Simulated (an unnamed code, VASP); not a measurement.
# CuH8C6N2Cl2 (C2/m) in two plane-wave programs, part 2 of 2

Aim: how closely do two programs agree when they are given the same cell, functional and k mesh? Of the first pair: The structure shown is the start of the unnamed-code relaxation below; VASP solves that cell, so the two are compared at the walk's first step.

VASP 6.6.1 and the unnamed code.

So far: Starting point; the unnamed code: relaxation, LDA.

## (3) VASP: single point, LDA, start cell, pair 1

Level of this step: LDA, no spin polarisation; plane waves and PAW (Cu, H, C, N, Cl) (VASP).

The same cell, functional (in two slightly different forms), mesh and smearing now go to VASP, with its own data sets.

Lines of VASP's logs that name or quote its potential files are left out.

INCAR

```
SYSTEM = CuH8C6N2Cl2
PREC = Accurate
ENCUT = 520
EDIFF = 1E-06
NELM = 120
ISMEAR = 0
SIGMA = 0.05
LREAL = Auto
ALGO = Normal
GGA = PW92
NBANDS = 374
LASPH = .TRUE.
LORBIT = 11
LWAVE = .FALSE.
LCHARG = .FALSE.
ISIF = 2
GGA_COMPAT = .FALSE.
```

POSCAR

```
CuH8C6N2Cl2
1.0
   11.7884900000     -0.0317800000     -0.1411800000
   -0.0342300000     12.9651100000     -0.0269600000
   -2.5259600000     -0.0114300000      8.7162800000
Cu H C N Cl
8 64 48 16 16
Direct
    0.9519964842      0.2509401016      0.6571803807
    0.0442934460      0.2521018504      0.3430075691
    0.4559101713      0.9976770263      0.6564799170
    0.5482540536      0.9987526951      0.3425232875
    0.9558766972      0.7508736601      0.6545790436
    0.0461106481      0.7525033461      0.3432424603
    0.4539817613      0.4972680997      0.6568742047
    0.5442462874      0.4988269194      0.3455585484
    0.8250210610      0.4086437727      0.4630178826
    0.1746368413      0.4106125770      0.5325695531
    0.3295756127      0.1538484432      0.4626488868
    0.6753574731      0.1571805655      0.5337236248
    0.1707034571      0.0959083974      0.5370049613
    0.8248422129      0.0924976371      0.4661902738
    0.6742724903      0.3409810970      0.5362249309
    0.3281476326      0.3382711549      0.4631847156
    0.5499021024      0.0710724806      0.9262152309
    0.4032405627      0.0608572172      0.1142196227
    0.0503929379      0.3243383992      0.9257686350
    0.9049728903      0.3149293011      0.1078733779
    0.4364721424      0.4291699160      0.0843469414
    0.5491913200      0.4251672677      0.9262549322
    0.9492777934      0.1800400159      0.0761647076
    0.0978177258      0.1889011097      0.8849535215
    0.6270211043      0.1790376315      0.0101361698
    0.3994982065      0.1616418778      0.9893852678
    0.1196221549      0.4360865709      0.0095161181
    0.8940767765      0.4203682092      0.9891787421
    0.3797677153      0.3161638459      0.9912530785
    0.6284280288      0.3186378412      0.0090304517
[... 116 atom lines left out ...]
    0.3646679976      0.4964083090      0.3761314455
    0.6337803220      0.4984996692      0.6265536051
    0.8216002001      0.7478878948      0.7732606770
    0.1811274736      0.7536714204      0.2254276547
    0.3186133059      0.4962220309      0.7740756346
    0.6785501189      0.5019362011      0.2269236309
```

KPOINTS

```
Automatic mesh
0
Gamma
1 1 2
0 0 0
```

The projector-augmented-wave data sets are Cu, H, C, N and Cl (LDA family, release 64).

The run is started by

```bash
$ export OMP_NUM_THREADS=3
$ mpirun -np 1 vasp_std
```

Numbers of over 12 decimals in the logs are rounded to 6 here.

Output:

```text
[banner, memory and clock lines left out]
running    1 mpi-ranks, on    1 nodes
[...]
Offloading initialized ...    1 GPUs detected
[...]
|                                                                             |
|               ----> ADVICE to this user running VASP <----                  |
|                                                                             |
|     You enforced a specific xc type in the INCAR file but a different       |
|     [... a line on the potential file left out ...]
|     I HOPE YOU KNOW WHAT YOU ARE DOING!                                     |
|                                                                             |

 LDA part: xc-table for (Slater(with rela. corr.)+PW92), standard interpolation
 POSCAR, INCAR and KPOINTS ok, starting setup
[...]
entering main loop
       N       E                     dE             d eps       ncg     rms          rms(c)
DAV:   1     0.592985036457E+04    0.59299E+04   -0.21742E+05  1496   0.144E+03
DAV:   2     0.898397380278E+02   -0.58400E+04   -0.51976E+04  1680   0.402E+02
DAV:   3    -0.961622434990E+03   -0.10515E+04   -0.98243E+03  1696   0.181E+02
DAV:   4    -0.108405358986E+04   -0.12243E+03   -0.11681E+03  2440   0.653E+01
[...]
DAV:  42    -0.941199058516E+03    0.10610E-05   -0.27536E-05   856   0.854E-03    0.179E-02
DAV:  43    -0.941199057907E+03    0.60937E-06   -0.14944E-05   832   0.637E-03    0.129E-02
DAV:  44    -0.941199057593E+03    0.31351E-06   -0.82431E-06   832   0.471E-03
   1 F= -.94119906E+03 E0= -.94116155E+03  d E =-.750079E-01
```

Hardware: 1 × NVIDIA H100 80GB HBM3 (shared with other runs) with 1 MPI rank × 3 threads of AMD EPYC 7R13 (Zen 3), shared host.

Parts of OUTCAR (step 3):

```text
  FREE ENERGIE OF THE ION-ELECTRON SYSTEM (eV)
  ---------------------------------------------------
  free  energy   TOTEN  =      -941.1990575932 eV

  energy  without entropy=     -941.1240496545  energy(sigma->0) =     -941.16155362
```

The run ends at a pressure of 16.95 GPa, with forces up to 2.1 eV/Å.

## (4) Side by side

Known differences besides the potentials themselves: the two LDA forms differ slightly; the data sets hold 600 valence electrons in the unnamed code (on its default PAW (the set named soft_2) files) and 536 in VASP; the cutoff is 420 eV in the unnamed code and 520 eV in VASP (PREC = Accurate, projectors in real space); VASP's log shows a relativistic correction to its local exchange, the unnamed code's none. Total energies have different zeros and are not compared.

Forces on 10 of the 152 atoms, those with the largest forces and the largest differences (eV/Å; atoms numbered as in POSCAR):

```
atom        unnamed x, y, z           VASP x, y, z
C106   0.784, -0.467, 1.207   0.837, -0.460, 1.300
C109    0.800, 0.507, 1.142    0.853, 0.508, 1.235
C111    0.782, 0.483, 1.180    0.837, 0.481, 1.276
N122  -0.060, -2.005, 0.160  -0.057, -2.053, 0.161
N127   -0.065, 2.023, 0.151   -0.065, 2.067, 0.144
N129  0.063, -2.025, -0.154  0.061, -2.072, -0.152
N131  0.029, -2.027, -0.146  0.029, -2.074, -0.141
N133   -0.030, 2.014, 0.147   -0.030, 2.062, 0.142
N134   0.129, 2.009, -0.173   0.129, 2.056, -0.169
N136   0.055, 2.007, -0.170   0.054, 2.053, -0.167
```

The forces differ by 26 meV/Å r.m.s., which is 3.6 % of the r.m.s. force of 0.744 eV/Å (both taken over all components).

## (5) the unnamed code: relaxation, LDA

This run makes the geometry at which the two programs are then compared.

The structure compared here is the end of the unnamed-code relaxation.

This is the run of step 2 again, met here at its other cell.

## (6) VASP: single point, LDA, relaxed atoms in a fixed cell, pair 2

The same cell, functional (in two slightly different forms), mesh and smearing now go to VASP, with its own data sets.

INCAR, as its differences from that of step 3:

```diff
@@ -2,3 +2,3 @@
 PREC = Accurate
-ENCUT = 520
+ENCUT = 600
 EDIFF = 1E-06
```

POSCAR

```
CuH8C6N2Cl2
1.0
   11.7884900000     -0.0317800000     -0.1411800000
   -0.0342300000     12.9651100000     -0.0269600000
   -2.5259600000     -0.0114300000      8.7162800000
Cu H C N Cl
8 64 48 16 16
Direct
    0.9467700000      0.2486400000      0.6659200000
    0.0397700000      0.2485100000      0.3439100000
    0.4605000000      0.0012200000      0.6558400000
    0.5535400000      0.0011000000      0.3339400000
    0.9602200000      0.7480800000      0.6540600000
    0.0533600000      0.7492100000      0.3339300000
    0.4466800000      0.5005200000      0.6659600000
    0.5398400000      0.5016600000      0.3458900000
    0.8188700000      0.4035300000      0.4604000000
    0.1734900000      0.4043900000      0.5428000000
    0.3290600000      0.1532300000      0.4555900000
    0.6823600000      0.1571800000      0.5347800000
    0.1712100000      0.0964700000      0.5442500000
    0.8179300000      0.0925700000      0.4650800000
    0.6739600000      0.3467300000      0.5443200000
    0.3185600000      0.3437500000      0.4621500000
    0.5452100000      0.0766700000      0.9512200000
    0.4124600000      0.0601500000      0.0831300000
    0.0308000000      0.3203800000      0.9450900000
    0.9043100000      0.3055700000      0.0919700000
    0.4126800000      0.4431700000      0.0897300000
    0.5328900000      0.4294400000      0.9481000000
    0.9552200000      0.1731600000      0.0487800000
    0.0878800000      0.1896300000      0.9167000000
    0.6424000000      0.1823500000      0.0212900000
    0.3829600000      0.1754200000      0.9714400000
    0.1179700000      0.4285400000      0.0318800000
    0.8736300000      0.4190700000      0.9773700000
    0.3726900000      0.3282300000      0.9782600000
    0.6234000000      0.3232900000      0.0307700000
[... 116 atom lines left out ...]
    0.3504600000      0.4995600000      0.3688700000
    0.6362300000      0.5006400000      0.6411000000
    0.8163700000      0.7458500000      0.7699000000
    0.2002000000      0.7505500000      0.2206300000
    0.2998400000      0.4991800000      0.7793200000
    0.6836600000      0.5039000000      0.2299900000
```

KPOINTS is that of step 3.

Output:

```text
[banner, memory and clock lines left out]
running    1 mpi-ranks, on    1 nodes
[...]
Offloading initialized ...    1 GPUs detected
[...]
[... a notice as in an earlier step ...]

 LDA part: xc-table for (Slater(with rela. corr.)+PW92), standard interpolation
 POSCAR, INCAR and KPOINTS ok, starting setup
[...]
entering main loop
       N       E                     dE             d eps       ncg     rms          rms(c)
DAV:   1     0.620939437712E+04    0.62094E+04   -0.23592E+05  1496   0.161E+03
DAV:   2     0.190871187895E+03   -0.60185E+04   -0.53590E+04  1656   0.429E+02
DAV:   3    -0.929638298694E+03   -0.11205E+04   -0.10364E+04  1648   0.190E+02
DAV:   4    -0.106767462100E+04   -0.13804E+03   -0.13230E+03  2416   0.704E+01
[...]
DAV:  41    -0.947165502396E+03    0.68323E-06   -0.18848E-05   864   0.707E-03    0.173E-02
DAV:  42    -0.947165502021E+03    0.37540E-06   -0.10286E-05   856   0.515E-03    0.714E-03
DAV:  43    -0.947165501816E+03    0.20504E-06   -0.51857E-06   832   0.388E-03
   1 F= -.94716550E+03 E0= -.94712880E+03  d E =-.733988E-01
```

From OUTCAR (step 6):

```text
  FREE ENERGIE OF THE ION-ELECTRON SYSTEM (eV)
  ---------------------------------------------------
  free  energy   TOTEN  =      -947.1655018159 eV

  energy  without entropy=     -947.0921030528  energy(sigma->0) =     -947.12880243
```

The run ends at a pressure of 4.29 GPa, with forces up to 0.085 eV/Å.

## (7) Comparison

What differs besides the data sets and the points named for the pairs above, as far as they apply: the data sets hold 600 valence electrons in the unnamed code (on its default PAW (the set named soft_2) files) and 536 in VASP; the cutoff is 420 eV in the unnamed code and 600 eV in VASP (PREC = Accurate, projectors in real space). Total energies have different zeros and are not compared.

Both answers:

```
      quantity  unnamed  VASP  difference
pressure (GPa)    4.21  4.29       -0.08
```

Forces on 8 of the 152 atoms, those with the largest forces and the largest differences (eV/Å; atoms numbered as in POSCAR):

```
atom         unnamed x, y, z            VASP x, y, z
 C81   -0.006, -0.003, 0.000  -0.044, -0.008, -0.069
 C82     0.003, 0.001, 0.001    0.041, -0.001, 0.071
 C83   -0.004, 0.004, -0.002  -0.041, -0.002, -0.074
 C85    0.005, -0.003, 0.003     0.040, 0.005, 0.072
 C87  -0.009, -0.003, -0.001    0.030, -0.002, 0.073
C106     0.000, 0.004, 0.000    0.039, -0.002, 0.071
C109   -0.006, -0.001, 0.005     0.034, 0.000, 0.076
C112  -0.003, -0.001, -0.001  -0.042, -0.001, -0.073
```

The forces differ by 21 meV/Å r.m.s., where the r.m.s. force is 0.004 eV/Å in the unnamed code and 0.021 eV/Å in VASP: the atoms lie near their places of rest in the unnamed code, so a percentage would say little (all taken over all components).

## (8) What came out

```
r.m.s. force difference (single point, LDA, start cell, pair 1)                    : 3.6 % of the r.m.s. force
r.m.s. force difference (single point, LDA, relaxed atoms in a fixed cell, pair 2) : 21 meV/Å
```

What this shows: The r.m.s. force difference is 21 meV/Å (single point, LDA, relaxed atoms in a fixed cell, pair 2), beyond the 12 meV/Å picked in this series as the mark of a large difference. The data sets hold unlike numbers of valence electrons (600 in the unnamed code and 536 in VASP), so part of the differences may come from the potentials. What causes the difference of the single point, LDA, start cell, pair 1 pair stays open here. What causes the difference of the single point, LDA, relaxed atoms in a fixed cell, pair 2 pair stays open here. How closely two codes agree says nothing of how well the functional describes the real material.

[Lines on the potential files, build, host, timing and source positions are cut from VASP's logs without a mark.]

[Logs are printed without paths, hosts, clocks, repeated set-up lines and the standing remarks that a program may print on its own settings, such as how far it seeks lower states.]

[Hosts, paths, dates, database ids (printed as entryN), source tags and the programs' standing remarks are cut or masked in the printed files.]

[VASP runs that did not converge can be left out without a line of their own.]
